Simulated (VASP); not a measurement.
**Li2ZrN2 (strained database structure), PBE single-point calculation: the unnamed code's output and VASP's**

```yaml
crystal:
  lattice:
    - [3.34685, 0.00000, 0.00000]
    - [-1.67342, 2.89846, 0.00000]
    - [0.00000, 0.00000, 5.42792]
  atoms:
    - { symbol: Li, position: [0.66667, 0.33333, 0.38378] }
    - { symbol: Li, position: [0.33333, 0.66667, 0.61622] }
    - { symbol: Zr, position: [0.00000, 0.00000, 0.00000] }
    - { symbol: N, position: [0.66667, 0.33333, 0.77968] }
    - { symbol: N, position: [0.33333, 0.66667, 0.22032] }
```

The unnamed code printed

```
SCF 1 converged in 6 iterations: F = -5366.869866 eV  dr2 = 5.25e-9
  greatest PAW one-centre occupation: 1.000 electrons in one spin orbital (limit 2), on the Li atom at site 1 (counted from 0), in its partial waves of l = 0
NSCF: frozen V_eff on 7 k-points
SCF converged after 6 iterations
Free energy (F): -5366.869866 eV
Harris-Foulkes:  -5366.869866 eV  (|F-HF|=1.72e-9)
Internal energy: -5366.869866 eV  (E = F + TS)
E sigma→0 (E₀):  -5366.869866 eV
Fermi energy:    10.017379 eV
--- Per-component energies (eV) ---
  E_band       = -251.630941
  E_kinetic    = 639.207524
  E_local      = -1345.502294  (includes V_loc(G=0)·N_el)
  E_nonlocal   = 100.936144
  E_hartree    = 435.245563
  E_xc         = -306.296786
  E_vxc        = -375.266690  (∫ρ·V_xc dr)
  E_paw        = -3248.713537  (= ΣΔE_a)
  E_vpaw       = -141.495015  (= ΣTr[D̂ρ^β])
  E_aug_tail   = 0.000224  (compensation charges beyond the density's cutoff)
  E_ewald      = -1641.746703
  E_smearing   = -0.000000  (= −TS)
  E_closure    = -0.000000  (closes the sum)
  Σ components = -5366.869866   (vs F -5366.869866, Δ=0.00e0)
--- Forces (eV/Å), atoms counted from 1 ---
  atom   1  Li     0.00000000     0.00000000    -0.03922670
  atom   2  Li     0.00000000    -0.00000000     0.03922670
  atom   3  Zr     0.00000000     0.00000000     0.00000000
  atom   4  N      0.00000000     0.00000000    -0.07558906
  atom   5  N      0.00000000    -0.00000000     0.07558906
  max |Σ_I F_I| component: 1.85e-17 eV/Å
--- Stress (GPa, compression-positive) ---
       -6.554691       0.000000      -0.000000
        0.000000      -6.554691       0.000000
        0.000000       0.000000      -0.477592
  P = ⅓ Tr σ = -4.5290 GPa (-45.290 kbar)
--- Band table (eV; the first three rows and the last of 100) ---
  k-point 0: bands = ["-39.0244", "-35.3163", "-35.1581", "-17.2254", "-16.7842", "-16.7842", "-4.2218", "-2.7121", "4.7402", "6.3521", "6.3521", "8.8023", "9.1047", "9.1047", "11.9426", "11.9426", "12.7460", "13.7688", "15.7198"]
  k-point 1: bands = ["-39.0244", "-35.3167", "-35.1577", "-17.2255", "-16.7841", "-16.7841", "-4.2027", "-2.7495", "4.9215", "6.3700", "6.3700", "8.4584", "9.0526", "9.0526", "11.9232", "11.9232", "12.8405", "14.0657", "15.8626"]
  k-point 2: bands = ["-39.0243", "-35.3174", "-35.1571", "-17.2256", "-16.7841", "-16.7841", "-4.1618", "-2.8262", "5.3914", "6.4077", "6.4077", "7.7134", "8.9497", "8.9497", "11.8843", "11.8843", "13.0238", "14.7875", "16.1082"]
  k-point 99: bands = ["-38.9522", "-35.2311", "-35.2311", "-17.2341", "-17.2341", "-17.0579", "-3.0985", "-3.0985", "5.9965", "5.9965", "6.4468", "7.0168", "7.3277", "7.3277", "12.4683", "13.1343", "13.1343", "14.8852", "16.6995"]
```

The two codes use different PAW datasets and cutoffs. VASP's cell holds 28 valence electrons and the unnamed code's 28. The unnamed code's stress includes a Pulay correction; VASP's doesn't.

What does VASP give for the same cell and level of theory?

gap between bands v and c 1.84 eV; least direct gap 2.52 eV; pressure -4.5 GPa; largest force 0.09 eV/Å.

From OUTCAR

```
k-points           NKPTS =    100   k-points in BZ     NKDIM =    100   number of bands    NBANDS=     22

   NELECT =      28.0000    total number of electrons

   dimension x,y,z NGX =    28 NGY =   28 NGZ =   40
   dimension x,y,z NGXF=    56 NGYF=   56 NGZF=   80

  energy-cutoff  :      520.00
  volume of cell :       52.65
      direct lattice vectors                 reciprocal lattice vectors
     3.346848102  0.000000000  0.000000000     0.298788582  0.172505669  0.000000000
    -1.673424051  2.898455479  0.000000000     0.000000000  0.345011337  0.000000000
     0.000000000  0.000000000  5.427917365     0.000000000  0.000000000  0.184232724

 k-points in reciprocal lattice and weights: KPOINTS created by Atomic Simulation Env
   0.00000000  0.00000000  0.00000000       0.001
   0.08333333  0.00000000  0.00000000       0.007
   0.16666667  0.00000000  0.00000000       0.007
   0.25000000  0.00000000  0.00000000       0.007
   0.33333333  0.00000000  0.00000000       0.007
   0.41666667  0.00000000  0.00000000       0.007
   0.50000000  0.00000000  0.00000000       0.003
   0.08333333  0.08333333  0.00000000       0.007
   ...

 E-fermi :   6.1763

 k-point     1 :       0.0000    0.0000    0.0000
  band No.  band energies     occupation
      1     -42.3582      2.00000
      2     -38.6760      2.00000
      3     -38.5176      2.00000
      4     -20.5602      2.00000
      5     -20.1146      2.00000
      6     -20.1146      2.00000
      7      -7.5457      2.00000
      8      -6.0380      2.00000
      9       1.4173      2.00000
     10       3.0270      2.00000
     11       3.0270      2.00000
     12       5.4750      2.00000
     13       5.7774      2.00000
     14       5.7774      2.00000
     15       8.6146      0.00000
     16       8.6146      0.00000
     17       9.4182      0.00000
     18      10.4535      0.00000
     19      12.3924      0.00000
     20      12.3924      0.00000
     21      13.2458      0.00000
     22      14.8433      0.00000

 k-point     2 :       0.0833    0.0000    0.0000
  band No.  band energies     occupation
      1     -42.3540      2.00000
      2     -38.6734      2.00000
      3     -38.5197      2.00000
      4     -20.5505      2.00000
      5     -20.1611      2.00000
      6     -20.1239      2.00000
      7      -7.4604      2.00000
      8      -6.0863      2.00000
      9       1.5197      2.00000
     10       2.9553      2.00000
     11       3.0857      2.00000
     12       5.3290      2.00000
     13       5.5359      2.00000
     14       5.5958      2.00000
     15       8.6194      0.00000
     16       8.8344      0.00000
     17       9.5071      0.00000
     18      10.6563      0.00000
     19      12.2239      0.00000
     20      12.3614      0.00000
     21      13.7359      0.00000
     22      14.7827      0.00000

 k-point     3 :       0.1667    0.0000    0.0000
  band No.  band energies     occupation
      1     -42.3423      2.00000
      2     -38.6654      2.00000
      3     -38.5256      2.00000
      4     -20.5238      2.00000
      5     -20.2855      2.00000
      6     -20.1492      2.00000
      7      -7.2311      2.00000
      8      -6.2107      2.00000
      9       1.8075      2.00000
     10       2.8245      2.00000
     11       3.2336      2.00000
     12       4.3823      2.00000
     13       5.2182      2.00000
     14       5.5803      2.00000
     15       8.4726      0.00000
     16       9.3081      0.00000
     17       9.7369      0.00000
     18      11.1419      0.00000
     19      12.1813      0.00000
     20      12.3769      0.00000
     21      14.3800      0.00000
     22      15.0927      0.00000

 k-point     4 :       0.2500    0.0000    0.0000
  band No.  band energies     occupation
      1     -42.3264      2.00000
      2     -38.6533      2.00000
      3     -38.5350      2.00000
      4     -20.4916      2.00000
      5     -20.4457      2.00000
      6     -20.1834      2.00000
      7      -6.9482      2.00000
      8      -6.3404      2.00000
      9       2.1785      2.00000
     10       2.7688      2.00000
     11       3.3893      2.00000
     12       3.4336      2.00000
     13       4.8793      2.00000
     14       5.4191      2.00000
     15       8.2244      0.00000
     16       9.7873      0.00000
     17      10.0201      0.00000
     18      11.5946      0.00000
     19      12.5416      0.00000
     20      12.5963      0.00000
     21      14.4763      0.00000
     22      16.0508      0.00000

 ...

  Total       -2.1347128     -2.1347128     -0.1326970      0.0000000      0.0000000      0.0000000
  in kB      -64.9552358    -64.9552358     -4.0377180      0.0000000      0.0000000      0.0000000
  external PRESSURE =     -44.6493965 kB  Pullay stress =       0.0000000 kB

 POSITION                                       TOTAL-FORCE (eV/Angst)
 -----------------------------------------------------------------------------------
      1.67342      0.96615      2.08313        -0.000000      0.000000     -0.036669
      0.00000      1.93230      3.34479        -0.000000      0.000000      0.036669
      0.00000      0.00000      0.00000         0.000000      0.000000      0.000000
      1.67342      0.96615      4.23205        -0.000000      0.000000     -0.088129
      0.00000      1.93230      1.19587         0.000000     -0.000000      0.088129
 -----------------------------------------------------------------------------------
    total drift:                               -0.000000      0.000000     -0.000000

  FREE ENERGIE OF THE ION-ELECTRON SYSTEM (eV)
  ---------------------------------------------------
  free  energy   TOTEN  =       -34.7599227216 eV

  energy  without entropy=      -34.7599227216  energy(sigma->0) =      -34.75992272
```

The PBE single point behind this (5 atoms in its input) took 2 min on one MPI rank of Intel Xeon Platinum 8488C. Launch command: `mpirun -np 1 vasp_std`. The host was shared with other jobs, which can slow a run.
